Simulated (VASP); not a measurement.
# Mg3Ir (nc) (P6_3/mmc) in VASP: a series of runs

Mg3Ir (nc) is run at these levels: PBEsol; tasks: single point, relaxation of cell and atoms.

Program: VASP 6.6.1. These are calculated values, not measurements. Logs are shortened: lines on timing, memory, paths and dates and some standing lists are left out, and cuts for length are marked.

## Step 1: The cell of the first run

The structure is hexagonal, space group P6_3/mmc (No. 194). The conventional cell has a = 4.545 Å, b = 4.545 Å, c = 8.189 Å, α = 90.00°, β = 90.00°, γ = 120.00°. Within 3.5 Å of Mg (site symmetry 3m) lie 4 Ir at 2.69 to 2.98 Å and 7 Mg at 2.82 to 2.98 Å. Within 3.5 Å of Mg (site symmetry -6m2) lie 3 Ir at 2.62 Å and 6 Mg at 2.98 Å. Within 3.5 Å of Ir (site symmetry -6m2) lie 11 Mg at 2.62 to 2.98 Å.

## Step 2: Single point, PBEsol

Input file INCAR:

```
PREC = Accurate ; ENCUT = 520
EDIFF = 1E-6 ; ISMEAR = 0
SIGMA = 0.1 ; LREAL = False
LASPH = True ; NELM = 100
ALGO = Normal ; ISIF = 2
LWAVE = False ; LCHARG = False
GGA = PS ; NBANDS = 25
```

Input file KPOINTS:

```
regular mesh
0
Gamma
  9 9 6
```

Input file POSCAR:

```
Mg3Ir
1.0
    4.5451633447      0.0000000000      0.0000000000
   -2.2725816723      3.9362269208      0.0000000000
    0.0000000000      0.0000000000      8.1892997570
Mg Ir
6 2
Direct
    0.3333333333      0.6666666667      0.5779257679
    0.6666666667      0.3333333333      0.0779257679
    0.3333333333      0.6666666667      0.9220742321
    0.6666666667      0.3333333333      0.4220742321
    0.0000000000      0.0000000000      0.2500000000
    0.0000000000      0.0000000000      0.7500000000
    0.3333333333      0.6666666667      0.2500000000
    0.6666666667      0.3333333333      0.7500000000
```

Potentials or basis: VASP PAW PBE potentials, release 64 (Mg, Ir).

Command:

```bash
> cat potpaw_PBE.64/Mg/POTCAR potpaw_PBE.64/Ir/POTCAR > POTCAR
> mpirun -np 1 vasp_std > vasp.out
```

OUTCAR:

```text
PREC = Accurate
   ENCUT = 520
   EDIFF = 1E-6
   ISMEAR = 0
   LREAL = False
   LASPH = True
   NELM = 100
   ISIF = 2
   GGA = PS

 ion  position               nearest neighbor table
   1  0.333  0.667  0.578-   7 2.69   3 2.82   4 2.92   4 2.92   4 2.92   8 2.98   6 2.98   8 2.98
                             6 2.98   6 2.98   8 2.98
   2  0.667  0.333  0.078-   8 2.69   4 2.82   3 2.92   3 2.92   3 2.92   7 2.98   5 2.98   7 2.98
                             5 2.98   5 2.98   7 2.98
   3  0.333  0.667  0.922-   7 2.69   1 2.82   2 2.92   2 2.92   2 2.92   8 2.98   6 2.98   8 2.98
                             6 2.98   6 2.98   8 2.98
   4  0.667  0.333  0.422-   8 2.69   2 2.82   1 2.92   1 2.92   1 2.92   7 2.98   5 2.98   7 2.98
                             5 2.98   5 2.98   7 2.98
   5  0.000  0.000  0.250-   7 2.62   7 2.62   7 2.62   2 2.98   4 2.98   4 2.98   2 2.98   4 2.98
                             2 2.98
   6  0.000  0.000  0.750-   8 2.62   8 2.62   8 2.62   1 2.98   3 2.98   1 2.98   3 2.98   1 2.98
                             3 2.98
   7  0.333  0.667  0.250-   5 2.62   5 2.62   5 2.62   1 2.69   3 2.69   2 2.98   4 2.98   2 2.98
                             4 2.98   2 2.98   4 2.98
   8  0.667  0.333  0.750-   6 2.62   6 2.62   6 2.62   2 2.69   4 2.69   3 2.98   1 2.98   3 2.98
                             1 2.98   3 2.98   1 2.98

  LATTYP: Found a hexagonal cell.
 ALAT       =     4.5451633447
 C/A-ratio  =     1.8017613749

  Lattice vectors:

 A1 = (   4.5451633447,   0.0000000000,   0.0000000000)
 A2 = (  -2.2725816723,   3.9362269208,   0.0000000000)
 A3 = (   0.0000000000,   0.0000000000,   8.1892997570)

Analysis of symmetry for initial positions (statically):
=====================================================================
 Subroutine PRICEL returns:
 Original cell was already a primitive cell.

 Routine SETGRP: Setting up the symmetry group for a
 hexagonal supercell.

 Subroutine GETGRP returns: Found 24 space group operations
 (whereof 12 operations were pure point group operations)
 out of a pool of 24 trial point group operations.

The static configuration has the point symmetry D_3d.
 The point group associated with its full space group is D_6h.

Analysis of symmetry for dynamics (positions and initial velocities):
=====================================================================
 Subroutine PRICEL returns:
 Original cell was already a primitive cell.

 Routine SETGRP: Setting up the symmetry group for a
 hexagonal supercell.

 Subroutine GETGRP returns: Found 24 space group operations
[... 117 lines left out ...]
   LREAL  =      F    real-space projection
   EDIFFG = 0.1E-04   stopping-criterion for IOM
   NSW    =      0    number of steps for IOM
   IBRION =     -1    ionic relax: 0-MD 1-quasi-New 2-CG
   NFREE  =      0    steps in history (QN), initial steepest desc. (CG)
   ISIF   =      2    stress and relaxation
   ISYM   =      2    0-nonsym 1-usesym 2-fastsym
   POTIM  = 0.5000    time-step for ionic-motion
   TEBEG  =    0.0;   TEEND  =   0.0 temperature during run
   PSTRESS=    0.0 pullay stress
   NELECT =      30.0000    total number of electrons
   NUPDOWN=      -1.0000    fix difference up-down
   EMIN   =  10.00;   EMAX   =-10.00  energy-range for DOS
   EFERMI =   0.00;   METHOD = LEGACY
   ISMEAR =     0;   SIGMA  =   0.10  broadening in eV -4-tet -1-fermi 0-gaus
   EFERMI_NEDOS =   21; number of points for ismear=-14 and -15
   IALGO  =     38    algorithm
   IMIX   =      4    mixing-type and parameters
     AMIX     =   0.40;   BMIX     =  1.00
     AMIX_MAG =   1.60;   BMIX_MAG =  1.00
  volume/ion in A,a.u.               =      18.31       123.59
  Fermi-wavevector in a.u.,A,eV,Ry     =   0.964917  1.823428 12.667896  0.931064
  Thomas-Fermi vector in A             =   2.094589
   LORBIT       =      0    0 simple, 1 ext, 2 COOP (PROOUT), +10 PAW based schemes
   GGA     = PS    functional components
   LHFCALC =     F    Hartree Fock is set to
   AEXX    =    0.0000 exact exchange contribution
   IVDW    =     0    specifies the selected vdW correction
   LEPSILON=     F    determine dielectric tensor
   LRPA    =     F    only Hartree local field effects (RPA)
 non-spin polarized calculation
 Gauss-broadening in eV      SIGMA  =   0.10
  energy-cutoff  :      520.00
  volume of cell :      146.51
 maximum number of plane-waves:      3985
 NGX is ok and might be reduce to    36
   NGX = 17   NGY = 17   NGZ = 31

 number of electron      30.0000000 magnetization

 Free energy of the ion-electron system (eV)
  ---------------------------------------------------
  ext. energy  EPLUGINS =         0.00000000
  ---------------------------------------------------
  free energy    TOTEN  =       -32.20633389 eV

  energy without entropy =      -32.18929985  energy(sigma->0) =      -32.19781687

 E-fermi :   3.9311     XC(G=0):  -9.9755

 val. band max:        3.9097055704   @ k =   0.0000   0.0000   0.3333
 cond. band min:       3.9319997030   @ k =   0.3333   0.3333   0.0000
 fundamental gap:      0.0222941326
 Fermi energy:         3.9310546868

 k-point     1 :       0.0000    0.0000    0.0000
  band No.  band energies     occupation
      1      -3.6577      2.00000
      2      -2.0149      2.00000
      3      -0.5031      2.00000
      4       1.1746      2.00000
      5       1.3889      2.00000
      6       1.3889      2.00000
[... 661 lines left out ...]
     24      10.0459      0.00000
     25      10.8974      0.00000

 [... further k-points ...]
[... 5 lines left out ...]
  --------------------------------------------------------------------------------------
  -------------------------------------------------------------------------------------
  Total       -0.0428867     -0.0428867     -0.0748098     -0.0000000      0.0000000      0.0000000
  in kB       -0.4689827     -0.4689827     -0.8180737     -0.0000000      0.0000000      0.0000000
  external PRESSURE =      -0.5853464 kB  Pullay stress =       0.0000000 kB

 VOLUME and BASIS-vectors are now :
 -----------------------------------------------------------------------------
  energy-cutoff  :      520.00
  volume of cell :      146.51
      direct lattice vectors                 reciprocal lattice vectors
     4.545163345  0.000000000  0.000000000     0.220014095  0.127025197  0.000000000
    -2.272581672  3.936226921  0.000000000     0.000000000  0.254050394  0.000000000
     0.000000000  0.000000000  8.189299757     0.000000000  0.000000000  0.122110563

 POSITION                                       TOTAL-FORCE (eV/Angst)
 -----------------------------------------------------------------------------------
     -0.00000      2.62415      4.73281        -0.000000      0.000000     -0.003770
      2.27258      1.31208      0.63816         0.000000     -0.000000     -0.003770
     -0.00000      2.62415      7.55114         0.000000      0.000000      0.003770
      2.27258      1.31208      3.45649         0.000000     -0.000000      0.003770
      0.00000      0.00000      2.04732         0.000000      0.000000      0.000000
      0.00000      0.00000      6.14197        -0.000000      0.000000      0.000000
     -0.00000      2.62415      2.04732        -0.000000     -0.000000      0.000000
      2.27258      1.31208      6.14197        -0.000000      0.000000      0.000000
 -----------------------------------------------------------------------------------
    total drift:                                0.000000     -0.000000      0.000000

  FREE ENERGIE OF THE ION-ELECTRON SYSTEM (eV)
  ---------------------------------------------------
  free  energy   TOTEN  =       -32.2063338938 eV

  energy  without entropy=      -32.1892998527  energy(sigma->0) =      -32.19781687
```

OSZICAR:

```text
N       E                     dE             d eps       ncg     rms          rms(c)
DAV:   1     0.134255787589E+03    0.13426E+03   -0.10841E+04  2400   0.994E+02
DAV:   2    -0.196564177144E+02   -0.15391E+03   -0.12943E+03  2411   0.216E+02
DAV:   3    -0.326534285656E+02   -0.12997E+02   -0.11903E+02  3176   0.574E+01
DAV:   4    -0.329791350002E+02   -0.32571E+00   -0.32455E+00  2909   0.110E+01
DAV:   5    -0.329852542995E+02   -0.61193E-02   -0.61150E-02  3103   0.140E+00    0.719E+00
DAV:   6    -0.324706784827E+02    0.51458E+00   -0.25780E-01  2957   0.431E+00    0.334E+00
DAV:   7    -0.322228314894E+02    0.24785E+00   -0.21841E-01  2784   0.279E+00    0.850E-01
DAV:   8    -0.322089864102E+02    0.13845E-01   -0.50204E-02  3221   0.222E+00    0.710E-01
DAV:   9    -0.322064264683E+02    0.25599E-02   -0.58794E-03  3232   0.617E-01    0.147E-01
DAV:  10    -0.322063398947E+02    0.86574E-04   -0.29781E-04  2832   0.112E-01    0.185E-02
DAV:  11    -0.322063365062E+02    0.33885E-05   -0.43172E-05  3386   0.496E-02    0.124E-02
DAV:  12    -0.322063338701E+02    0.26361E-05   -0.78257E-06  3265   0.266E-02    0.183E-03
DAV:  13    -0.322063338938E+02   -0.23667E-07   -0.31891E-07  1556   0.298E-03
   1 F= -.32206334E+02 E0= -.32197817E+02  d E =-.170340E-01
```

stdout:

```text
POSCAR found type information on POSCAR MgIr
 POSCAR found :  2 types and       8 ions
 scaLAPACK will be used
 -----------------------------------------------------------------------------
|                                                                             |
|                                                                             |
|     You enforced a specific xc type in the INCAR file but a different       |
|     I HOPE YOU KNOW WHAT YOU ARE DOING!                                     |
|                                                                             |
 -----------------------------------------------------------------------------

 LDA part: xc-table for (Slater+PW92), standard interpolation
 POSCAR, INCAR and KPOINTS ok, starting setup
 FFT: planning ... GRIDC
 FFT: planning ... GRID_SOFT
 FFT: planning ... GRID
 WAVECAR not read
 entering main loop
```

Wall time 2 min (1 thread of AMD EPYC 7R13 (Zen 3), shared host); peak memory 0.33 GiB.

Results:

* Free energy: -32.2063 eV
* Pressure: -0.1 GPa
* Largest force: 0.004 eV/Å
* Band gap on the k mesh: zero (band 15 reaches 6.49 eV, above the bottom of band 16 at 3.17 eV)

Forces on the atoms (eV/Å):
```
Mg   0.000  0.000 -0.004
Mg   0.000  0.000 -0.004
Mg   0.000  0.000  0.004
Mg   0.000  0.000  0.004
Mg   0.000  0.000  0.000
Mg   0.000  0.000  0.000
Ir   0.000  0.000  0.000
Ir   0.000  0.000  0.000
```

Levels at points of the mesh, in eV from the Fermi level:
| k point | band 12 | band 13 | band 14 | band 15 | band 16 | band 17 | band 18 | band 19 |
| --- | --- | --- | --- | --- | --- | --- | --- | --- |
| (0.00, 0.00, 0.00) | -1.62 | -1.62 | 1.59 | 2.12 | 2.12 | 3.07 | 3.27 | 3.27 |
| (0.00, 0.00, 0.50) | -1.76 | -0.90 | -0.90 | 2.56 | 2.56 | 2.56 | 2.56 | 4.30 |

Caveat: the PAW data sets were made with another functional, which shifts forces and pressure a little; spin-orbit coupling is left out, which moves the levels of the heavy elements.

## Step 3: Relaxation of cell and atoms, PBEsol

This run uses another cell than the first one, of 18.43 Å³/atom, 1.007 times its volume.

Input file INCAR:

```
PREC = Accurate
ENCUT = 600
EDIFF = 1E-7
ISMEAR = 0
SIGMA = 0.1
LREAL = F
LASPH = T
NELM = 100
ALGO = Normal
ISIF = 3
LWAVE = F
LCHARG = F
GGA = PS
IBRION = 2
NSW = 100
EDIFFG = -0.002
```

KPOINTS is that of step 2.

Input file POSCAR:

```
Mg3Ir
1.0
    4.5490000000      0.0000000000      0.0000000000
   -2.2745000000      3.9395495618      0.0000000000
    0.0000000000      0.0000000000      8.2290000000
Mg Ir
6 2
Direct
    0.3333333333      0.6666666667      0.5830000000
    0.6666666667      0.3333333333      0.0830000000
    0.3333333333      0.6666666667      0.9170000000
    0.6666666667      0.3333333333      0.4170000000
    0.0000000000      0.0000000000      0.2500000000
    0.0000000000      0.0000000000      0.7500000000
    0.3333333333      0.6666666667      0.2500000000
    0.6666666667      0.3333333333      0.7500000000
```

Potentials or basis: VASP PAW PBE potentials, release 64 (Mg, Ir).

Command:

```bash
> cat potpaw_PBE.64/Mg/POTCAR potpaw_PBE.64/Ir/POTCAR > POTCAR
> mpirun -np 1 vasp_std > vasp.out
```

It took 18 min on 1 thread of AMD EPYC 7R13 (Zen 3), shared host; peak memory 0.39 GiB.

Results (log left out):

```yaml
Free_energy: -32.2073 eV
Relaxed_volume: 18.31 Å³/atom
Relaxed_cell: a = 4.545 Å, b = 4.545 Å, c = 8.186 Å, α = 90.00°, β = 90.00°, γ = 120.00°
Space_group_after_relaxing_to_0.05_Å: P6_3/mmc (No. 194)
Energy_gained_by_relaxing: 4.8 meV/atom
Ionic_steps: 8
Pressure_after_relaxing: 0.0 GPa
Band_gap_on_the_k_mesh: zero (band 15 reaches 6.49 eV, above the bottom of band 16 at 3.17 eV)
```

Step by step:
| step | energy change (eV) | largest force (eV/Å) | pressure (GPa) | volume (Å³) |
| --- | --- | --- | --- | --- |
| 1 | 0.0000 | 0.4251 | -0.56 | 147.47 |
| 2 | -0.0283 | 0.2178 | 0.17 | 146.10 |
| 3 | -0.0341 | 0.0647 | 0.74 | 145.12 |
| 4 | -0.0377 | 0.0261 | -0.18 | 146.77 |
| 5 | -0.0380 | 0.0062 | 0.02 | 146.39 |
| 6 | -0.0380 | 0.0075 | 0.01 | 146.42 |
| 7 | -0.0381 | 0.0034 | -0.01 | 146.44 |
| 8 | -0.0381 | 0.0011 | -0.01 | 146.45 |

Final structure:
```
CELL_PARAMETERS angstrom
4.54503 0.00000 0.00000
-2.27252 3.93611 0.00000
0.00000 0.00000 8.18634
ATOMIC_POSITIONS crystal
Mg 0.33333 0.66667 0.57787
Mg 0.66667 0.33333 0.07787
Mg 0.33333 0.66667 0.92213
Mg 0.66667 0.33333 0.42213
Mg 0.00000 0.00000 0.25000
Mg 0.00000 0.00000 0.75000
Ir 0.33333 0.66667 0.25000
Ir 0.66667 0.33333 0.75000
```

Levels at points of the mesh, in eV from the Fermi level:
```
           k point  band 13  band 14  band 15  band 16  band 17  band 18
(0.00, 0.00, 0.00)    -1.62     1.59     2.12     2.12     3.07     3.27
(0.00, 0.00, 0.50)    -0.90    -0.90     2.55     2.55     2.55     2.55
```

Caveat: the PAW data sets were made with another functional, which shifts forces and pressure a little; spin-orbit coupling is left out, which moves the levels of the heavy elements.

## Step 4: Single point, PBEsol

This run uses another cell than the first one, of 18.43 Å³/atom, 1.007 times its volume.

Input file INCAR:

```
SYSTEM = Mg3Ir
PREC = Accurate
ENCUT = 520
EDIFF = 1E-6
ISMEAR = 0
SIGMA = 0.1
LREAL = .False.
LASPH = .True.
NELM = 100
ALGO = Normal
ISIF = 2
LWAVE = .False.
LCHARG = .True.
GGA = PS
LELF = .True.
LVHAR = .True.
NBANDS = 25
```

Input file KPOINTS:

```
Automatic mesh
0
Gamma
  6 6 2
  0 0 0
```

POSCAR is that of step 3.

Command:

```bash
> cat potpaw_PBE.64/Mg/POTCAR potpaw_PBE.64/Ir/POTCAR > POTCAR
> mpirun -np 1 vasp_std > vasp.out
```

Wall time 2.9 min (1 thread of AMD EPYC 7R13 (Zen 3), shared host); peak memory 0.25 GiB.

The run converged. Its results:

```yaml
Free_energy: -32.1948 eV
Pressure: -0.6 GPa
Largest_force: 0.427 eV/Å
Band_gap_on_the_k_mesh: zero (band 15 reaches 6.46 eV, above the bottom of band 16 at 3.10 eV)
```

Forces on the atoms (eV/Å):
```
Mg   0.000  0.000 -0.427
Mg   0.000  0.000 -0.427
Mg   0.000  0.000  0.427
Mg   0.000  0.000  0.427
Mg   0.000  0.000  0.000
Mg   0.000  0.000  0.000
Ir   0.000  0.000  0.000
Ir   0.000  0.000  0.000
```

Stress tensor (GPa, compression positive):
```
-0.46  0.00  0.00
 0.00 -0.46  0.00
 0.00  0.00 -0.93
```

Levels at points of the mesh, in eV from the Fermi level:
| k point | band 12 | band 13 | band 14 | band 15 | band 16 | band 17 |
| --- | --- | --- | --- | --- | --- | --- |
| (0.00, 0.00, 0.00) | -1.59 | -1.59 | 1.59 | 2.16 | 2.16 | 3.05 |
| (0.50, 0.00, 0.00) | -1.63 | -1.59 | -1.57 | -0.89 | -0.31 | 0.48 |
| (0.00, 0.00, 0.50) | -1.72 | -0.84 | -0.84 | 2.59 | 2.59 | 2.59 |
| (0.50, 0.00, 0.50) | -1.69 | -1.60 | -1.60 | 0.09 | 0.09 | 0.52 |

Caveat: the k points lie up to 0.38 Å⁻¹ apart; the PAW data sets were made with another functional, which shifts forces and pressure a little; spin-orbit coupling is left out, which moves the levels of the heavy elements.

## Step 5: Overview

```tsv
task	cell	k mesh	cutoff (eV)	gap on the mesh (eV)	pressure (GPa)
single point	a = 4.545, b = 4.545, c = 8.189 Å, angles 90.0, 90.0, 120.0°, 8 atoms	9 × 9 × 6	520	none	-0.1
relaxation of cell and atoms	relaxed from a = 4.549, b = 4.549, c = 8.229 Å, angles 90.0, 90.0, 120.0°, 8 atoms	9 × 9 × 6	600	none	0.0
single point	a = 4.549, b = 4.549, c = 8.229 Å, angles 90.0, 90.0, 120.0°, 8 atoms	6 × 6 × 2	520	none	-0.6
```

Alike in all rows: level PBEsol; potentials or basis VASP PAW PBE potentials, release 64 (Mg, Ir); no spin polarisation; smearing gaussian 0.1 eV.

Caveats: some runs use coarse meshes; the PAW data sets were made with another functional, which shifts forces and pressure a little; spin-orbit coupling is left out, which moves the levels of the heavy elements.

Total energies depend on the potentials used, so only differences within one code and one set of settings carry meaning.
